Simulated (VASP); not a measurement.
# SiNi: structure and properties in VASP, part 2 of 8

How well does PBE + U reproduce what experiment finds for SiNi? The cell is relaxed first, and properties follow on it. The start is a cell from a database of measured crystal structures.

VASP 6.6.1; PBE, DFT+U (Ni d 4 eV), spin-polarised from a ferromagnetic start; plane waves and PAW (Si, Ni).

So far: Starting point; Full relaxation (PBE + U).

## (2) Full relaxation (PBE + U) (continued)

Parts of OUTCAR (step 2):

```text
ion  position               nearest neighbor table
   1  0.321  0.750  0.083-   8 2.28   7 2.32   7 2.32   6 2.38   5 2.40   5 2.40   4 2.66   4 2.66

  LATTYP: Found a simple orthorhombic cell.
 ALAT       =     3.3381000000
 B/A-ratio  =     1.5497139091
 C/A-ratio  =     1.6790689314

 Subroutine GETGRP returns: Found  8 space group operations
 (whereof  2 operations were pure point group operations)

The static configuration has the point symmetry S_2 .
 The point group associated with its full space group is D_2h.

 Found     36 irreducible k-points:

   k-points           NKPTS =     36   k-points in BZ     NKDIM =     36   number of bands    NBANDS=     43

   dimension x,y,z NGX =    36 NGY =   24 NGZ =   40
   dimension x,y,z NGXF=    72 NGYF=   48 NGZF=   80

   ENCUT  =  400.0 eV  29.40 Ry    5.42 a.u.   8.44  5.44  9.14*2*pi/ulx,y,z

   NELECT =      56.0000    total number of electrons

 k-points in reciprocal lattice and weights: Automatic mesh
   0.00000000  0.00000000  0.00000000       0.007
   0.20000000  0.00000000  0.00000000       0.014
   0.40000000  0.00000000  0.00000000       0.014
   0.00000000  0.14285714  0.00000000       0.014
   0.20000000  0.14285714  0.00000000       0.029
   0.40000000  0.14285714  0.00000000       0.029
   0.00000000  0.28571429  0.00000000       0.014
   0.20000000  0.28571429  0.00000000       0.029
   0.40000000  0.28571429  0.00000000       0.029
[...]
0.20000000  0.42857143  0.50000000       0.029
   0.40000000  0.42857143  0.50000000       0.029

atom =   5  type =  2  l = 2

 onsite density matrix

spin component  1

  0.8657  0.0310 -0.0000  0.0000 -0.0000
  0.0310  0.8356  0.0000  0.0000 -0.0000
 -0.0000  0.0000  0.8818 -0.0206  0.0167
  0.0000  0.0000 -0.0206  0.8756 -0.0176
 -0.0000 -0.0000  0.0167 -0.0176  0.8910

spin component  2

 occupancies and eigenvectors

  o =  0.8161  v = -0.5307  0.8476 -0.0000  0.0000 -0.0000  0.0000  0.0000  0.0000  0.0000  0.0000      0.0000  0.0000  0.0000  0.0000  0.0000  0.0000  0.0000  0.0000  0.0000  0.0000
  o =  0.8161  v =  0.0000  0.0000  0.0000  0.0000  0.0000 -0.5307  0.8476 -0.0000  0.0000 -0.0000      0.0000  0.0000  0.0000  0.0000  0.0000  0.0000  0.0000  0.0000  0.0000  0.0000
  o =  0.8575  v =  0.0000 -0.0000 -0.5911 -0.7969 -0.1247  0.0000  0.0000  0.0000  0.0000  0.0000      0.0000  0.0000  0.0000  0.0000  0.0000  0.0000  0.0000  0.0000  0.0000  0.0000
  o =  0.8575  v =  0.0000  0.0000  0.0000  0.0000  0.0000  0.0000 -0.0000 -0.5911 -0.7969 -0.1247      0.0000  0.0000  0.0000  0.0000  0.0000  0.0000  0.0000  0.0000  0.0000  0.0000
  o =  0.8711  v =  0.0000  0.0000 -0.5772  0.3099  0.7555  0.0000  0.0000  0.0000  0.0000  0.0000      0.0000  0.0000  0.0000  0.0000  0.0000  0.0000  0.0000  0.0000  0.0000  0.0000
  o =  0.8711  v =  0.0000  0.0000  0.0000  0.0000  0.0000  0.0000  0.0000 -0.5772  0.3099  0.7555      0.0000  0.0000  0.0000  0.0000  0.0000  0.0000  0.0000  0.0000  0.0000  0.0000
  o =  0.8851  v =  0.0000  0.0000  0.0000  0.0000  0.0000 -0.8476 -0.5307  0.0000 -0.0000  0.0000      0.0000  0.0000  0.0000  0.0000  0.0000  0.0000  0.0000  0.0000  0.0000  0.0000
  o =  0.8851  v = -0.8476 -0.5307  0.0000 -0.0000  0.0000  0.0000  0.0000  0.0000  0.0000  0.0000      0.0000  0.0000  0.0000  0.0000  0.0000  0.0000  0.0000  0.0000  0.0000  0.0000
  o =  0.9198  v =  0.0000  0.0000  0.5634 -0.5186  0.6431  0.0000  0.0000  0.0000  0.0000  0.0000      0.0000  0.0000  0.0000  0.0000  0.0000  0.0000  0.0000  0.0000  0.0000  0.0000
  o =  0.9198  v =  0.0000  0.0000  0.0000  0.0000  0.0000  0.0000  0.0000  0.5634 -0.5186  0.6431      0.0000  0.0000  0.0000  0.0000  0.0000  0.0000  0.0000  0.0000  0.0000  0.0000

atom =   6  type =  2  l = 2

 onsite density matrix

spin component  1

  0.8657 -0.0310  0.0000 -0.0000 -0.0000
 -0.0310  0.8356 -0.0000  0.0000 -0.0000
  0.0000 -0.0000  0.8818  0.0206  0.0167
 -0.0000  0.0000  0.0206  0.8756  0.0176
 -0.0000 -0.0000  0.0167  0.0176  0.8910

spin component  2

 occupancies and eigenvectors

  o =  0.8161  v =  0.5307  0.8476 -0.0000  0.0000  0.0000  0.0000  0.0000  0.0000  0.0000  0.0000      0.0000  0.0000  0.0000  0.0000  0.0000  0.0000  0.0000  0.0000  0.0000  0.0000
  o =  0.8161  v =  0.0000  0.0000  0.0000  0.0000  0.0000  0.5307  0.8476 -0.0000  0.0000  0.0000      0.0000  0.0000  0.0000  0.0000  0.0000  0.0000  0.0000  0.0000  0.0000  0.0000
  o =  0.8575  v =  0.0000 -0.0000 -0.5911  0.7969 -0.1247  0.0000  0.0000  0.0000  0.0000  0.0000      0.0000  0.0000  0.0000  0.0000  0.0000  0.0000  0.0000  0.0000  0.0000  0.0000
  o =  0.8575  v =  0.0000  0.0000  0.0000  0.0000  0.0000  0.0000 -0.0000 -0.5911  0.7969 -0.1247      0.0000  0.0000  0.0000  0.0000  0.0000  0.0000  0.0000  0.0000  0.0000  0.0000
  o =  0.8711  v =  0.0000 -0.0000 -0.5772 -0.3099  0.7555  0.0000  0.0000  0.0000  0.0000  0.0000      0.0000  0.0000  0.0000  0.0000  0.0000  0.0000  0.0000  0.0000  0.0000  0.0000
  o =  0.8711  v =  0.0000  0.0000  0.0000  0.0000  0.0000  0.0000 -0.0000 -0.5772 -0.3099  0.7555      0.0000  0.0000  0.0000  0.0000  0.0000  0.0000  0.0000  0.0000  0.0000  0.0000
  o =  0.8851  v =  0.0000  0.0000  0.0000  0.0000  0.0000 -0.8476  0.5307 -0.0000  0.0000  0.0000      0.0000  0.0000  0.0000  0.0000  0.0000  0.0000  0.0000  0.0000  0.0000  0.0000
  o =  0.8851  v = -0.8476  0.5307 -0.0000  0.0000  0.0000  0.0000  0.0000  0.0000  0.0000  0.0000      0.0000  0.0000  0.0000  0.0000  0.0000  0.0000  0.0000  0.0000  0.0000  0.0000
  o =  0.9198  v =  0.0000  0.0000  0.5634  0.5186  0.6431  0.0000  0.0000  0.0000  0.0000  0.0000      0.0000  0.0000  0.0000  0.0000  0.0000  0.0000  0.0000  0.0000  0.0000  0.0000
  o =  0.9198  v =  0.0000  0.0000  0.0000  0.0000  0.0000  0.0000  0.0000  0.5634  0.5186  0.6431      0.0000  0.0000  0.0000  0.0000  0.0000  0.0000  0.0000  0.0000  0.0000  0.0000

atom =   7  type =  2  l = 2

 onsite density matrix

spin component  1

  0.8657 -0.0310 -0.0000 -0.0000 -0.0000
 -0.0310  0.8356 -0.0000  0.0000 -0.0000
 -0.0000 -0.0000  0.8818  0.0206  0.0167
 -0.0000  0.0000  0.0206  0.8756  0.0176
 -0.0000 -0.0000  0.0167  0.0176  0.8910

spin component  2

 occupancies and eigenvectors

  o =  0.8161  v =  0.5307  0.8476  0.0000  0.0000  0.0000  0.0000  0.0000  0.0000  0.0000  0.0000      0.0000  0.0000  0.0000  0.0000  0.0000  0.0000  0.0000  0.0000  0.0000  0.0000
  o =  0.8161  v =  0.0000  0.0000  0.0000  0.0000  0.0000  0.5307  0.8476  0.0000  0.0000  0.0000      0.0000  0.0000  0.0000  0.0000  0.0000  0.0000  0.0000  0.0000  0.0000  0.0000
[...]
atom =   8  type =  2  l = 2

 onsite density matrix

spin component  1

  0.8657  0.0310 -0.0000  0.0000  0.0000
  0.0310  0.8356  0.0000 -0.0000  0.0000
 -0.0000  0.0000  0.8818 -0.0206  0.0167
  0.0000 -0.0000 -0.0206  0.8756 -0.0176
  0.0000  0.0000  0.0167 -0.0176  0.8910

spin component  2

 occupancies and eigenvectors

  o =  0.8161  v = -0.5307  0.8476 -0.0000  0.0000  0.0000  0.0000  0.0000  0.0000  0.0000  0.0000      0.0000  0.0000  0.0000  0.0000  0.0000  0.0000  0.0000  0.0000  0.0000  0.0000
  o =  0.8161  v =  0.0000  0.0000  0.0000  0.0000  0.0000 -0.5307  0.8476 -0.0000  0.0000  0.0000      0.0000  0.0000  0.0000  0.0000  0.0000  0.0000  0.0000  0.0000  0.0000  0.0000
  o =  0.8575  v =  0.0000  0.0000  0.5911  0.7969  0.1247  0.0000  0.0000  0.0000  0.0000  0.0000      0.0000  0.0000  0.0000  0.0000  0.0000  0.0000  0.0000  0.0000  0.0000  0.0000
  o =  0.8575  v =  0.0000  0.0000  0.0000  0.0000  0.0000  0.0000  0.0000  0.5911  0.7969  0.1247      0.0000  0.0000  0.0000  0.0000  0.0000  0.0000  0.0000  0.0000  0.0000  0.0000
  o =  0.8711  v =  0.0000 -0.0000 -0.5772  0.3099  0.7555  0.0000  0.0000  0.0000  0.0000  0.0000      0.0000  0.0000  0.0000  0.0000  0.0000  0.0000  0.0000  0.0000  0.0000  0.0000
  o =  0.8711  v =  0.0000  0.0000  0.0000  0.0000  0.0000  0.0000 -0.0000 -0.5772  0.3099  0.7555      0.0000  0.0000  0.0000  0.0000  0.0000  0.0000  0.0000  0.0000  0.0000  0.0000
  o =  0.8851  v =  0.0000  0.0000  0.0000  0.0000  0.0000 -0.8476 -0.5307  0.0000 -0.0000 -0.0000      0.0000  0.0000  0.0000  0.0000  0.0000  0.0000  0.0000  0.0000  0.0000  0.0000
  o =  0.8851  v = -0.8476 -0.5307  0.0000 -0.0000 -0.0000  0.0000  0.0000  0.0000  0.0000  0.0000      0.0000  0.0000  0.0000  0.0000  0.0000  0.0000  0.0000  0.0000  0.0000  0.0000
  o =  0.9198  v =  0.0000 -0.0000 -0.5634  0.5186 -0.6431  0.0000  0.0000  0.0000  0.0000  0.0000      0.0000  0.0000  0.0000  0.0000  0.0000  0.0000  0.0000  0.0000  0.0000  0.0000
  o =  0.9198  v =  0.0000  0.0000  0.0000  0.0000  0.0000  0.0000 -0.0000 -0.5634  0.5186 -0.6431      0.0000  0.0000  0.0000  0.0000  0.0000  0.0000  0.0000  0.0000  0.0000  0.0000

 average (electrostatic) potential at core
       1 -79.2560       2 -79.2560       3 -79.2560       4 -79.2560       5 -80.5377
       6 -80.5377       7 -80.5377       8 -80.5377

 E-fermi :  10.4749

 spin component 1
 k-point     1 :       0.0000    0.0000    0.0000
  band No.  band energies     occupation
    ...
     24       8.0802      1.00000
     25       8.5097      1.00000
     26       9.1067      1.00000
     27       9.3314      1.00000
     28       9.6106      1.00000
     29      11.1508      0.00000
     30      11.7428      0.00000
     31      14.0611      0.00000
     32      14.6881      0.00000
     33      14.6960      0.00000
    ...

 k-point     2 :       0.2000    0.0000    0.0000
  band No.  band energies     occupation
    ...
     24       8.1370      1.00000
     25       8.3022      1.00000
     26       8.7636      1.00000
     27       9.5127      1.00000
     28      10.0944      1.00000
     29      12.2751      0.00000
     30      12.3027      0.00000
     31      13.6276      0.00000
     32      14.6832      0.00000
     33      14.9091      0.00000
    ...

 k-point     3 :       0.4000    0.0000    0.0000
  band No.  band energies     occupation
    ...
     22       7.8088      1.00000
     23       8.0999      1.00000
     24       8.1142      1.00000
     25       8.1413      1.00000
     26       8.2903      1.00000
     27      10.7181      0.00000
     28      11.1584      0.00000
     29      12.4505      0.00000
     30      12.4915      0.00000
     31      14.2425      0.00000
    ...

 k-point     4 :       0.0000    0.1429    0.0000
  band No.  band energies     occupation
    ...
     24       8.1585      1.00000
     25       8.7564      1.00000
     26       9.0066      1.00000
     27       9.1338      1.00000
     28       9.4986      1.00000
     29      11.1365      0.00000
     30      11.9422      0.00000
     31      12.2616      0.00000
     32      13.1522      0.00000
     33      14.3943      0.00000
    ...

 k-point     5 :       0.2000    0.1429    0.0000
  band No.  band energies     occupation
    ...
     24       8.2108      1.00000
     25       8.7773      1.00000
     26       8.8015      1.00000
     27       9.1422      1.00000
     28       9.5854      1.00000
     29      11.6813      0.00000
     30      12.5227      0.00000
     31      12.5538      0.00000
     32      13.3881      0.00000
     33      13.9556      0.00000
    ...

 k-point     6 :       0.4000    0.1429    0.0000
  band No.  band energies     occupation
    ...
     23       8.0402      1.00000
     24       8.2165      1.00000
     25       8.3694      1.00000
     26       8.5270      1.00000
     27       9.9285      1.00000
     28      10.8243      0.00000
     29      10.9262      0.00000
     30      12.7281      0.00000
     31      13.8222      0.00000
     32      13.9155      0.00000
    ...

  Total       -0.0293303     -0.0444042     -0.0654526     -0.0000000      0.0000000      0.0000000
  in kB       -0.4984986     -0.7546950     -1.1124344     -0.0000000      0.0000000      0.0000000
  external PRESSURE =      -0.7885427 kB  Pullay stress =       0.0000000 kB

  energy-cutoff  :      400.00
  volume of cell :       94.27
      direct lattice vectors                 reciprocal lattice vectors
     5.097319258 -0.000000000  0.000000000     0.196181551  0.000000000  0.000000000
    -0.000000000  3.329699110  0.000000000     0.000000000  0.300327437  0.000000000
     0.000000000  0.000000000  5.554132225     0.000000000  0.000000000  0.180046128

 POSITION                                       TOTAL-FORCE (eV/Angst)
 -----------------------------------------------------------------------------------
      1.62929      2.49727      0.46984         0.006605     -0.000000      0.006208
      0.91937      0.83242      3.24690        -0.006605      0.000000      0.006208
      4.17795      2.49727      2.30723         0.006605     -0.000000     -0.006208
      3.46803      0.83242      5.08430        -0.006605      0.000000     -0.006208
      0.04597      0.83242      1.04690        -0.004062      0.000000     -0.001970
      2.50269      2.49727      3.82396         0.004062     -0.000000     -0.001970
      2.59463      0.83242      1.73017        -0.004062      0.000000      0.001970
      5.05135      2.49727      4.50723         0.004062     -0.000000      0.001970
 -----------------------------------------------------------------------------------
    total drift:                                0.000000     -0.000000      0.000000

  FREE ENERGIE OF THE ION-ELECTRON SYSTEM (eV)
  ---------------------------------------------------
  free  energy   TOTEN  =       -37.9770117958 eV

  energy  without entropy=      -37.9769828377  energy(sigma->0) =      -37.97699732

 reached required accuracy - stopping structural energy minimisation

 total charge
# of ion       s       p       d       tot
------------------------------------------
    1        0.764   0.847   0.000   1.611
    2        0.764   0.847   0.000   1.611
    3        0.764   0.847   0.000   1.611
    4        0.764   0.847   0.000   1.611
    5        0.496   0.638   8.663   9.798
    6        0.496   0.638   8.663   9.798
    7        0.496   0.638   8.663   9.798
    8        0.496   0.638   8.663   9.798
--------------------------------------------------
tot          5.040   5.941  34.654  45.635

 magnetization (x)
# of ion       s       p       d       tot
------------------------------------------
    1        0.000   0.000   0.000   0.000
    2        0.000   0.000   0.000   0.000
    3        0.000   0.000   0.000   0.000
    4        0.000   0.000   0.000   0.000
    5       -0.000  -0.000  -0.000  -0.000
    6       -0.000  -0.000  -0.000  -0.000
    7       -0.000  -0.000  -0.000  -0.000
    8       -0.000  -0.000  -0.000  -0.000
--------------------------------------------------
tot          0.000   0.000  -0.000  -0.000

[... 1 further part left out ...]
```

The moments of the start collapse, so the state is non-magnetic; other starts or orders were not tried. The k-mesh is coarse for a metal. A U on the itinerant d states of such a compound is hard to justify; it moves the bands at the Fermi level. The run keeps the 8 symmetry operations of its start, so it cannot find a distortion of lower symmetry.

Relaxation path:

| step | energy less that of the first step (eV) | largest force (eV/Å) | pressure (GPa) | volume (Å³) |
| --- | --- | --- | --- | --- |
| 1 | 0.0000 | 0.1050 | -4.59 | 96.79 |
| 2 | -0.0104 | 0.0992 | 4.60 | 92.01 |
| 3 | -0.0408 | 0.0814 | 0.14 | 94.17 |
| 4 | -0.0429 | 0.0522 | 0.14 | 94.20 |
| 5 | -0.0438 | 0.0297 | -0.09 | 94.24 |
| 6 | -0.0443 | 0.0145 | 0.11 | 94.15 |
| 7 | -0.0443 | 0.0139 | 0.32 | 94.11 |
| 8 | -0.0444 | 0.0261 | -0.11 | 94.30 |
| 9 | -0.0445 | 0.0207 | 0.03 | 94.22 |
| 10 | -0.0445 | 0.0219 | 0.06 | 94.23 |
| 11 | -0.0444 | 0.0239 | -0.08 | 94.26 |
| 12 | -0.0445 | 0.0213 | 0.03 | 94.24 |
| 13 | -0.0445 | 0.0115 | -0.05 | 94.25 |
| 14 | -0.0445 | 0.0091 | -0.08 | 94.27 |

| conventional cell, symmetrised | before | after | change |
| --- | --- | --- | --- |
| a (Å) | 5.173 | 5.097 | -1.5 % |
| b (Å) | 3.338 | 3.330 | -0.3 % |
| c (Å) | 5.605 | 5.554 | -0.9 % |
| volume (Å³/atom) | 12.10 | 11.78 | -2.6 % |

The atoms that moved most (Å, as changes of fractional coordinates times the final cell):

| atom | dx | dy | dz | length |
| --- | --- | --- | --- | --- |
| Si4 | 0.008 | 0.000 | -0.012 | 0.014 |
| Si3 | -0.008 | 0.000 | -0.012 | 0.014 |
| Si2 | 0.008 | 0.000 | 0.012 | 0.014 |
| Si1 | -0.008 | 0.000 | 0.012 | 0.014 |
| Ni5 | 0.006 | 0.000 | 0.005 | 0.008 |
| Ni7 | 0.006 | 0.000 | -0.005 | 0.008 |
| Ni8 | -0.006 | 0.000 | -0.005 | 0.008 |
| Ni6 | -0.006 | 0.000 | 0.005 | 0.008 |

The relaxed structure:

```
Si Ni
1.0
     5.09732    0.00000    0.00000
     0.00000    3.32970    0.00000
     0.00000    0.00000    5.55413
Si Ni
4 4
Direct
  0.31964 0.75000 0.08459
  0.18036 0.25000 0.58459
  0.81964 0.75000 0.41541
  0.68036 0.25000 0.91541
  0.00902 0.25000 0.18849
  0.49098 0.75000 0.68849
  0.50902 0.25000 0.31151
  0.99098 0.75000 0.81151
```

This step gave:

```
electrons                       : 56
bands                           : 43
irreducible k-points            : 36
symmetry operations             : 8
free energy (TOTEN)             : -37.98 eV
Fermi energy                    : 10.47 eV
pressure                        : -0.07885 GPa
metallic                        : yes
SCF cycles over all ionic steps : 95
```

The spin moment in the PAW sphere vanishes on all atoms.

It ends with a largest force of 0.009 eV/Å and a pressure of -0.08 GPa. The volume lies -2.6 % from that of the database's start, which holds the thermal and zero-point expansion of its experiment.

Wall times in the study that this comes from, which may hold more runs than are used here (VASP, PBE+U, spin-polarised, SiNi, 8 atoms, cutoff 400 eV), all on 4 MPI ranks of AMD EPYC 9R45 (Zen 5), shared host:

| run | k-mesh | runs | wall time |
| --- | --- | --- | --- |
| cell relaxation | 5×7×4 | 2 | 52 s to 3.4 min each |
| SCF | 5×7×4 | 2 | 26 to 33 s each |
| SCF and bands | 5×7×4 | 1 | 1.9 min |
| SCF and DOS | 7×10×6 | 1 | 2.3 min |
| finite displacements | 6×9×6 | 1 | 18 min |

(Continued in part 3 of 8.)

[Lines on the potential files, build, host, timing and source positions are cut from VASP's logs without a mark.]

[Logs are printed without paths, hosts, clocks, repeated set-up lines and the standing remarks that a program may print on its own settings, such as how far it seeks lower states.]

[Hosts, paths, dates, database ids (printed as entryN), source tags and the programs' standing remarks are cut or masked in the printed files.]

[A measured line is paired with the nearest computed mode of its activity, which favours agreement.]

[In band tables of VASP the shares of atoms and orbitals are scaled to a sum of 1 inside the atoms' spheres.]
